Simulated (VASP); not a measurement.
## Band-edge properties of CuCl

Wanted: where the band edges of CuCl lie, how heavy the carriers are and how strain moves the gap. The start is a computed cell from the Materials Project.

Main program and level: VASP 6.6.1; LDA; plane waves and PAW (Cu, Cl), in the first sound run; inputs show where later runs differ.

**1. The starting structure**

It takes space group R3m (No. 160, trigonal). Conventional cell: a = 3.834 Å, b = 3.834 Å, c = 9.206 Å, α = 90.00°, β = 90.00°, γ = 120.00°. Cu has 4 Cl at 2.32 to 2.38 Å nearest. Cl has 4 Cu at 2.32 to 2.38 Å nearest. Farther neighbours and most contacts between anions are not listed.

**2. Relaxation of the atoms**

The cell is kept as given; the atoms are relaxed first, so that no residual force shifts the band edges.

The input, INCAR:

```
SYSTEM = CuCl
PREC = Accurate
ENCUT = 400
EDIFF = 1E-06
NELM = 100
ISMEAR = 0
SIGMA = 0.02
LREAL = .FALSE.
ALGO = Normal
GGA = CA
NBANDS = 15
LASPH = .TRUE.
LORBIT = 11
LWAVE = .FALSE.
LCHARG = .FALSE.
KPAR = 4
IBRION = 2
NSW = 40
ISIF = 2
EDIFFG = -0.005
```

The input, POSCAR:

```
CuCl
1.0
    1.9171590450      1.1068722900      3.0685600000
   -1.9171590450      1.1068722900      3.0685600000
    0.0000000000     -2.2137445810      3.0685600000
Cu Cl
1 1
Direct
    0.9872940000      0.9872940000      0.9872940000
    0.2457060000      0.2457060000      0.2457060000
```

The input, KPOINTS:

```
Automatic mesh
0
Gamma
10 10 10
0 0 0
```

Potentials, in the order of the species: Cu and Cl (LDA family, release 64).

Command:

```
mpirun -np 4 vasp_std
```

Output:

```text
[banner, memory and clock lines left out]
running    4 mpi-ranks, on    1 nodes
 distrk:  each k-point on    1 cores,    4 groups
 distr:  one band on    1 cores,    1 groups

 POSCAR found type information on POSCAR CuCl
 POSCAR found :  2 types and       2 ions
 LDA part: xc-table for (Slater(with rela. corr.)+CA(PZ))
 , standard interpolation
 POSCAR, INCAR and KPOINTS ok, starting setup
 FFT: planning ... GRIDC
 FFT: planning ... GRID_SOFT
 FFT: planning ... GRID
 WAVECAR not read
 entering main loop
       N       E                     dE             d eps       ncg     rms          rms(c)
DAV:   1     0.103106289746E+03    0.10311E+03   -0.72076E+03  3502   0.124E+03
DAV:   2     0.209363431706E+00   -0.10290E+03   -0.94589E+02  3718   0.250E+02
DAV:   3    -0.775842303173E+01   -0.79678E+01   -0.78522E+01  4544   0.753E+01
DAV:   4    -0.796366023679E+01   -0.20524E+00   -0.20507E+00  4132   0.119E+01
DAV:   5    -0.797220329681E+01   -0.85431E-02   -0.85422E-02  5052   0.266E+00    0.571E+00
DAV:   6    -0.784444272953E+01    0.12776E+00   -0.19352E+00  3879   0.393E+01    0.343E+00
DAV:   7    -0.773999073222E+01    0.10445E+00   -0.56664E-01  3900   0.219E+01    0.185E+00
DAV:   8    -0.773510731190E+01    0.48834E-02   -0.14602E-02  4746   0.114E+00    0.574E-01
DAV:   9    -0.773370221459E+01    0.14051E-02   -0.38420E-03  4564   0.185E+00    0.435E-02
DAV:  10    -0.773373267351E+01   -0.30459E-04   -0.44213E-04  5342   0.295E-01    0.208E-02
DAV:  11    -0.773373901973E+01   -0.63462E-05   -0.28133E-05  5605   0.775E-02    0.109E-02
DAV:  12    -0.773373702098E+01    0.19987E-05   -0.34942E-06  5465   0.256E-02    0.603E-03
DAV:  13    -0.773373682657E+01    0.19442E-06   -0.88633E-07  2674   0.220E-02
   1 F= -.77337368E+01 E0= -.77337368E+01  d E =-.773374E+01
 curvature:   0.00 expect dE= 0.000E+00 dE for cont linesearch  0.000E+00
 trial: gam= 0.00000 g(F)=  0.257E-03 g(S)=  0.000E+00 ort = 0.000E+00 (trialstep = 0.100E+01)
 search vector abs. value=  0.257E-03
 bond charge predicted
       N       E                     dE             d eps       ncg     rms          rms(c)
DAV:   1    -0.773386424639E+01   -0.12723E-03   -0.45151E-02  3620   0.149E+00    0.344E-02
DAV:   2    -0.773398479030E+01   -0.12054E-03   -0.13029E-03  5141   0.317E-01    0.127E-02
DAV:   3    -0.773398306131E+01    0.17290E-05   -0.88968E-06  4233   0.294E-02    0.890E-03
DAV:   4    -0.773398178978E+01    0.12715E-05   -0.33089E-06  5017   0.207E-02    0.384E-03
DAV:   5    -0.773398172798E+01    0.61800E-07   -0.81474E-07  2308   0.154E-02
   2 F= -.77339817E+01 E0= -.77339817E+01  d E =-.244901E-03
[...]
3 F= -.77345617E+01 E0= -.77345617E+01  d E =-.824903E-03
[...]
4 F= -.77349268E+01 E0= -.77349268E+01  d E =-.118996E-02
 curvature:  -4.54 expect dE=-0.271E-04 dE for cont linesearch -0.271E-04
 ZBRENT: bracketing found
 ZBRENT: interpolating
 opt :   8.7648  next Energy=    -7.734951 (dE=-0.121E-02)
 bond charge predicted
       N       E                     dE             d eps       ncg     rms          rms(c)
DAV:   1    -0.773476850697E+01    0.15836E-03   -0.68941E-02  3564   0.185E+00    0.419E-02
DAV:   2    -0.773495267495E+01   -0.18417E-03   -0.19890E-03  5095   0.390E-01    0.160E-02
DAV:   3    -0.773494959119E+01    0.30838E-05   -0.13193E-05  5048   0.481E-02    0.112E-02
DAV:   4    -0.773494792263E+01    0.16686E-05   -0.34591E-06  5018   0.280E-02    0.611E-03
DAV:   5    -0.773494748701E+01    0.43562E-06   -0.16178E-06  2831   0.232E-02
   5 F= -.77349475E+01 E0= -.77349475E+01  d E =-.121066E-02
 curvature:  -4.05 expect dE=-0.566E-07 dE for cont linesearch -0.566E-07
 trial: gam=-0.00732 g(F)=  0.140E-07 g(S)=  0.000E+00 ort = 0.190E-05 (trialstep = 0.255E+01)
 search vector abs. value=  0.101E-09
 reached required accuracy - stopping structural energy minimisation
```

Run time: 96 s. Hardware: 4 MPI ranks of AMD EPYC 7R43, shared host; peak memory 0.52 GiB.

The logs omit lines about the potential files and the build; timing stands in the text.

Parts of OUTCAR (step 2):

```text
ion  position               nearest neighbor table
   1  0.987  0.987  0.987-   2 2.32   2 2.32   2 2.32   2 2.38
   2  0.246  0.246  0.246-   1 2.32   1 2.32   1 2.32   1 2.38

  LATTYP: Found a trigonal (rhomboedric) cell.
 ALAT       =     3.7837449100
 COS(alpha) =     0.4865447700

 Subroutine GETGRP returns: Found  6 space group operations
 (whereof  6 operations were pure point group operations)

The static configuration has the point symmetry C_3v.

 Found    116 irreducible k-points:

   k-points           NKPTS =    116   k-points in BZ     NKDIM =    116   number of bands    NBANDS=     15

   dimension x,y,z NGX =    28 NGY =   28 NGZ =   28
   dimension x,y,z NGXF=    56 NGYF=   56 NGZF=   56

   ENCUT  =  400.0 eV  29.40 Ry    5.42 a.u.   6.17  6.17  6.17*2*pi/ulx,y,z

   NELECT =      18.0000    total number of electrons

 k-points in reciprocal lattice and weights: Automatic mesh
   0.00000000  0.00000000  0.00000000       0.001
   0.10000000  0.00000000  0.00000000       0.006
   0.20000000  0.00000000  0.00000000       0.006
   0.30000000  0.00000000 -0.00000000       0.006
   0.40000000  0.00000000 -0.00000000       0.006
   0.50000000  0.00000000  0.00000000       0.003
   0.10000000  0.10000000  0.00000000       0.006
   0.20000000  0.10000000  0.00000000       0.012
   0.30000000  0.10000000 -0.00000000       0.012
[...]
-0.40000000  0.50000000  0.40000000       0.006
   0.50000000  0.50000000  0.50000000       0.001

 average (electrostatic) potential at core
       1 -66.9690       2 -97.1257

 E-fermi :   3.8260

 k-point     1 :       0.0000    0.0000    0.0000
  band No.  band energies     occupation
    ...
      5       2.0830      2.00000
      6       2.0830      2.00000
      7       3.6528      2.00000
      8       3.6787      2.00000
      9       3.6787      2.00000
     10       4.1175      0.00000
     11      10.2830      0.00000
     12      10.2830      0.00000
     13      10.5840      0.00000
     14      15.5207      0.00000
    ...

 k-point     2 :       0.1000    0.0000    0.0000
  band No.  band energies     occupation
    ...
      5       2.0750      2.00000
      6       2.0775      2.00000
      7       3.3573      2.00000
      8       3.6105      2.00000
      9       3.6225      2.00000
     10       4.6245      0.00000
     11      10.0654      0.00000
     12      10.4301      0.00000
     13      10.6844      0.00000
     14      15.0658      0.00000
    ...

 k-point     3 :       0.2000    0.0000    0.0000
  band No.  band energies     occupation
    ...
      5       2.0639      2.00000
      6       2.0738      2.00000
      7       2.9514      2.00000
      8       3.4747      2.00000
      9       3.4874      2.00000
     10       5.4415      0.00000
     11       9.7069      0.00000
     12      10.7438      0.00000
     13      10.9222      0.00000
     14      14.5960      0.00000
    ...

  Total       -1.5255454     -1.5255454     -1.2953965      0.0000000      0.0000000      0.0000000
  in kB      -62.5596338    -62.5596337    -53.1216761      0.0000000      0.0000000      0.0000000
  external PRESSURE =     -59.4136479 kB  Pullay stress =       0.0000000 kB

  energy-cutoff  :      400.00
  volume of cell :       39.07
      direct lattice vectors                 reciprocal lattice vectors
     1.917159045  1.106872290  3.068560000     0.260802567  0.150574432  0.108628586
    -1.917159045  1.106872290  3.068560000    -0.260802567  0.150574432  0.108628586
     0.000000000 -2.213744581  3.068560000     0.000000000 -0.301148864  0.108628586

 POSITION                                       TOTAL-FORCE (eV/Angst)
 -----------------------------------------------------------------------------------
      0.00000     -0.00000      9.11054         0.000000     -0.000000      0.000381
      0.00000     -0.00000      2.24006         0.000000      0.000000     -0.000381
 -----------------------------------------------------------------------------------
    total drift:                                0.000000      0.000000     -0.000025

  FREE ENERGIE OF THE ION-ELECTRON SYSTEM (eV)
  ---------------------------------------------------
  free  energy   TOTEN  =        -7.7349474870 eV

  energy  without entropy=       -7.7349474870  energy(sigma->0) =       -7.73494749

 reached required accuracy - stopping structural energy minimisation

 total charge
# of ion       s       p       d       tot
------------------------------------------
    1        0.290   0.269   9.381   9.940
    2        1.581   3.468   0.000   5.049
--------------------------------------------------
tot          1.871   3.737   9.381  14.989

[... 3 further parts left out ...]
```

CONTCAR:

```
CuCl
   1.00000000000000
     1.9171590450000000    1.1068722900000001    3.0685600000000002
    -1.9171590450000000    1.1068722900000001    3.0685600000000002
     0.0000000000000000   -2.2137445809999998    3.0685600000000002
  Cu              Cl
     1     1
Direct
     0.9896649829514164    0.9896649829514164    0.9896649829514164
     0.2433350170485806    0.2433350170485806    0.2433350170485806
```

The gap is read on the k-mesh alone, so it is an upper bound where the band edges lie off the mesh. The run keeps the 6 symmetry operations of its start, so it cannot find a distortion of lower symmetry.

The steps of the relaxation:

```
step  energy less that of the first step (eV)  largest force (eV/Å)
   1                                   0.0000                0.0516
   2                                  -0.0002                0.0472
   3                                  -0.0008                0.0303
   4                                  -0.0012                0.0079
   5                                  -0.0012                0.0004
```

The atoms that moved most (Å):

```
atom     dx     dy      dz  length
 Cu1  0.000  0.000   0.022   0.022
 Cl2  0.000  0.000  -0.022   0.022
```

The relaxed structure:

```
Cu Cl
1.0
     1.91716    1.10687    3.06856
    -1.91716    1.10687    3.06856
     0.00000   -2.21374    3.06856
Cu Cl
1 1
Direct
  0.98966 0.98966 0.98966
  0.24334 0.24334 0.24334
```

This step gave:

```yaml
scf_cycles: 36
electrons: 18
bands: 15
irreducible_k_points: 116
symmetry_operations: 6
free_energy_toten: -7.735 eV
fermi_energy: 3.826 eV
pressure: -5.941 GPa
metallic: no
valence_top_at_k: 0, 0, 0
conduction_bottom_at_k: 0, 0, 0
least_direct_gap_at_k: 0, 0, 0
gap_on_the_k_mesh: 0.4388 eV
least_direct_gap_on_the_k_mesh: 0.4388 eV
```

The relaxation ends 0.6 meV an atom lower, with a largest force of 3.8e-4 eV/Å.

**3. Bands on a dense mesh**

A dense even mesh and a path are solved together, since either alone can miss a band edge.

Changes to INCAR since step 2:

```diff
@@ -10,3 +10,3 @@
 GGA = CA
-NBANDS = 15
+NBANDS = 21
 LASPH = .TRUE.
@@ -16,5 +16,2 @@
 KPAR = 4
-IBRION = 2
-NSW = 40
 ISIF = 2
-EDIFFG = -0.005
```

The input, POSCAR:

```
CuCl
1.0
    1.9171590450      1.1068722900      3.0685600000
   -1.9171590450      1.1068722900      3.0685600000
    0.0000000000     -2.2137445810      3.0685600000
Cu Cl
1 1
Direct
    0.9896649830      0.9896649830      0.9896649830
    0.2433350170      0.2433350170      0.2433350170
```

The input, KPOINTS:

```
Automatic mesh
0
Gamma
12 12 12
0 0 0
```

The input, KPOINTS_OPT:

```
Line mode
24
Line-mode
Reciprocal
  0.00000000   0.00000000   0.00000000 GAMMA
  0.50000000   0.00000000   0.00000000 L

  0.50000000   0.00000000   0.00000000 L
  0.50000000   0.25340969  -0.25340969 B1

  0.74659031   0.50000000   0.25340969 B
  0.50000000   0.50000000   0.50000000 Z

  0.50000000   0.50000000   0.50000000 Z
  0.00000000   0.00000000   0.00000000 GAMMA

  0.00000000   0.00000000   0.00000000 GAMMA
  0.37670484   0.00000000  -0.37670484 X

  0.62329516   0.37670484   0.00000000 Q
  0.50000000   0.50000000   0.00000000 F

  0.50000000   0.50000000   0.00000000 F
  0.62329516   0.62329516   0.25340969 P1

  0.62329516   0.62329516   0.25340969 P1
  0.50000000   0.50000000   0.50000000 Z

  0.50000000   0.00000000   0.00000000 L
  0.74659031   0.37670484   0.37670484 P
```

Command:

```
mpirun -np 4 vasp_std
```

Output:

```text
[... set-up lines as in an earlier step ...]
 entering main loop
       N       E                     dE             d eps       ncg     rms          rms(c)
DAV:   1     0.109340714573E+03    0.10934E+03   -0.67738E+03  8444   0.887E+02
DAV:   2     0.176580753066E+01   -0.10757E+03   -0.94832E+02  8574   0.217E+02
DAV:   3    -0.776658258189E+01   -0.95324E+01   -0.93090E+01  9703   0.651E+01
DAV:   4    -0.796659852752E+01   -0.20002E+00   -0.19961E+00  9525   0.887E+00
DAV:   5    -0.797156228410E+01   -0.49638E-02   -0.49632E-02 10519   0.159E+00    0.569E+00
DAV:   6    -0.785188699271E+01    0.11968E+00   -0.12507E+00  9472   0.279E+01    0.340E+00
DAV:   7    -0.774184913650E+01    0.11004E+00   -0.38808E-01  9268   0.158E+01    0.189E+00
DAV:   8    -0.773581625126E+01    0.60329E-02   -0.12393E-02 11877   0.923E-01    0.434E-01
DAV:   9    -0.773491843641E+01    0.89781E-03   -0.21816E-03 10406   0.114E+00    0.440E-02
DAV:  10    -0.773492680614E+01   -0.83697E-05   -0.30512E-04 11555   0.241E-01    0.222E-02
DAV:  11    -0.773493122910E+01   -0.44230E-05   -0.12801E-05 11345   0.290E-02    0.973E-03
DAV:  12    -0.773493100636E+01    0.22275E-06   -0.16739E-07  6135   0.980E-03
   1 F= -.77349310E+01 E0= -.77349310E+01  d E =-.254893E-30
 Start KPOINTS_OPT (optional k-point list driver)
k-point batch [1-189\216]
       N       E                     dE             ncg
DAV:   1     0.205327146434E+05   -0.66575E+05     8377
DAV:   2    -0.146431627228E+03   -0.20679E+05     8484
DAV:   3    -0.205035456273E+04   -0.19039E+04     9603
DAV:   4    -0.209115528041E+04   -0.40801E+02     9438
DAV:   5    -0.209212518732E+04   -0.96991E+00    10473
DAV:   6    -0.209215860532E+04   -0.33418E-01     9902
DAV:   7    -0.209216007152E+04   -0.14662E-02    10682
DAV:   8    -0.209216012595E+04   -0.54426E-04     8113
DAV:   9    -0.209216012835E+04   -0.24072E-05     6477
DAV:  10    -0.209216012883E+04   -0.47230E-06     6049
k-point batch [190-216\216]
       N       E                     dE             ncg
DAV:   1     0.852943334185E+05   -0.11919E+05     1233
DAV:   2     0.824478933845E+05   -0.28464E+04     1235
DAV:   3     0.821822650033E+05   -0.26563E+03     1354
DAV:   4     0.821766353235E+05   -0.56297E+01     1330
DAV:   5     0.821764995236E+05   -0.13580E+00     1504
DAV:   6     0.821764951105E+05   -0.44131E-02     1421
DAV:   7     0.821764949068E+05   -0.20373E-03     1565
DAV:   8     0.821764949012E+05   -0.56133E-05     1160
DAV:   9     0.821764949010E+05   -0.17424E-06      922
```

It took 2.1 min on 4 MPI ranks; peak memory 0.92 GiB.

Parts of OUTCAR (step 3):

```text
The static configuration has the point symmetry C_3v.

 Found    189 irreducible k-points:

   k-points           NKPTS =    189   k-points in BZ     NKDIM =    189   number of bands    NBANDS=     21

   NELECT =      18.0000    total number of electrons

 E-fermi :   3.8327

 k-point     1 :       0.0000    0.0000    0.0000
  band No.  band energies     occupation
    ...
      5       2.0832      2.00000
      6       2.0832      2.00000
      7       3.6529      2.00000
      8       3.6788      2.00000
      9       3.6788      2.00000
     10       4.1175      0.00000
     11      10.2830      0.00000
     12      10.2830      0.00000
     13      10.5840      0.00000
     14      15.5206      0.00000
    ...

 k-point     2 :       0.0833   -0.0000   -0.0000
  band No.  band energies     occupation
    ...
      5       2.0774      2.00000
      6       2.0792      2.00000
      7       3.4250      2.00000
      8       3.6243      2.00000
      9       3.6394      2.00000
     10       4.5024      0.00000
     11      10.1272      0.00000
     12      10.3875      0.00000
     13      10.6519      0.00000
     14      15.1745      0.00000
    ...

  Total       -1.5411907     -1.5411907     -1.3087341      0.0000000      0.0000000      0.0000000
  in kB      -63.2012144    -63.2012144    -53.6686238      0.0000000      0.0000000      0.0000000
  external PRESSURE =     -60.0236842 kB  Pullay stress =       0.0000000 kB

 POSITION                                       TOTAL-FORCE (eV/Angst)
 -----------------------------------------------------------------------------------
      0.00000     -0.00000      9.11054         0.000000     -0.000000      0.001082
      0.00000     -0.00000      2.24006         0.000000      0.000000     -0.001082
 -----------------------------------------------------------------------------------
    total drift:                               -0.000000      0.000000     -0.000375

  FREE ENERGIE OF THE ION-ELECTRON SYSTEM (eV)
  ---------------------------------------------------
  free  energy   TOTEN  =        -7.7349310064 eV

  energy  without entropy=       -7.7349310064  energy(sigma->0) =       -7.73493101

[... 6 parts as in an earlier step ...]

[... 7 further parts left out ...]
```

Numbers from this step:

- SCF cycles: 12
- bands: 21
- irreducible k-points: 189
- Fermi energy: 3.833 eV
- pressure: -6.002 GPa
- least gap on mesh and path: 0.4387 eV
- least direct gap on mesh and path: 0.4387 eV

The electronic bands at the labelled points (eV, zero at the valence-band top; v1 is the highest filled band, c1 the lowest empty one):

```
          point     v4     v3     v2     v1    c1    c2    c3     c4
              Γ  -1.60  -0.03   0.00   0.00  0.44  6.60  6.60   6.91
0.52 of the way  -1.60  -0.96  -0.32  -0.29  2.22  5.97  7.21   7.33
              L  -1.52  -1.47  -0.64  -0.58  2.85  6.70  7.18   7.20
0.52 of the way  -1.58  -1.42  -1.04  -0.73  4.27  5.51  6.95   8.41
             B1  -1.69  -1.42  -1.21  -0.86  4.97  5.30  7.33   7.74
      jump to B  -1.69  -1.42  -1.21  -0.86  4.97  5.30  7.33   7.74
0.52 of the way  -1.55  -1.39  -0.96  -0.73  3.92  5.54  7.03   8.07
              Z  -1.51  -1.44  -0.59  -0.59  2.72  6.84  7.00   7.00
0.52 of the way  -1.60  -0.85  -0.25  -0.25  2.04  6.06  7.11   7.11
              Γ  -1.60  -0.03   0.00   0.00  0.44  6.60  6.60   6.91
0.52 of the way  -1.55  -1.07  -0.84  -0.31  3.12  5.94  6.60   7.65
              X  -1.52  -1.45  -1.12  -0.95  4.20  5.04  7.99   9.30
      jump to Q  -1.52  -1.45  -1.12  -0.95  4.20  5.04  7.99   9.30
0.52 of the way  -1.53  -1.44  -1.14  -1.11  3.61  4.60  8.46  10.35
              F  -1.48  -1.41  -1.19  -1.18  3.31  4.45  8.65  10.93
0.48 of the way  -1.52  -1.45  -1.12  -1.12  3.56  4.68  8.44  10.26
             P1  -1.53  -1.42  -1.10  -0.95  4.05  5.22  7.92   9.17
0.52 of the way  -1.54  -1.40  -0.88  -0.71  3.64  5.70  7.29   7.67
              Z  -1.51  -1.44  -0.59  -0.59  2.72  6.84  7.00   7.00
      jump to L  -1.52  -1.47  -0.64  -0.58  2.85  6.70  7.18   7.20
0.52 of the way  -1.57  -1.42  -0.89  -0.76  3.92  5.65  7.21   7.97
              P  -1.53  -1.42  -1.10  -0.95  4.05  5.22  7.92   9.17
```

Of the projections kept (Cu, Cl), the largest for each band there; the rest of the weight can lie on other orbitals:

| point | v4 | v3 | v2 | v1 | c1 | c2 | c3 | c4 |
| --- | --- | --- | --- | --- | --- | --- | --- | --- |
| Γ | Cu 1.00 | Cu 0.78 | Cu 0.78 | Cu 0.78 | Cu 0.59 | Cu 0.99 | Cu 0.99 | Cu 1.00 |
| L | Cu 1.00 | Cu 0.99 | Cu 0.85 | Cu 0.85 | Cu 0.75 | Cl 0.72 | Cu 0.94 | Cu 0.93 |
| B1 | Cu 0.99 | Cu 1.00 | Cu 0.99 | Cu 0.94 | Cu 0.60 | Cu 0.62 | Cu 0.76 | Cu 0.53 |
| B | Cu 0.99 | Cu 1.00 | Cu 0.99 | Cu 0.94 | Cu 0.60 | Cu 0.62 | Cu 0.76 | Cu 0.53 |
| Z | Cu 1.00 | Cu 0.99 | Cu 0.85 | Cu 0.85 | Cu 0.77 | Cl 0.72 | Cu 0.94 | Cu 0.94 |
| Γ | Cu 1.00 | Cu 0.78 | Cu 0.78 | Cu 0.78 | Cu 0.59 | Cu 0.99 | Cu 0.99 | Cu 1.00 |

At this level the gap is 0.44 eV. At -6.0 GPa the cell is away from the equilibrium volume of this level: left free, it would shrink.

(Part 1 of 9 ends here.)

[Lines on the potential files, build, host, timing and source positions are cut from VASP's logs without a mark.]

[Logs are printed without paths, hosts, clocks, repeated set-up lines and the standing remarks that a program may print on its own settings, such as how far it seeks lower states.]

[Hosts, paths, dates, database ids (printed as entryN), source tags and the programs' standing remarks are cut or masked in the printed files.]

[In band tables of VASP the shares of atoms and orbitals are scaled to a sum of 1 inside the atoms' spheres.]
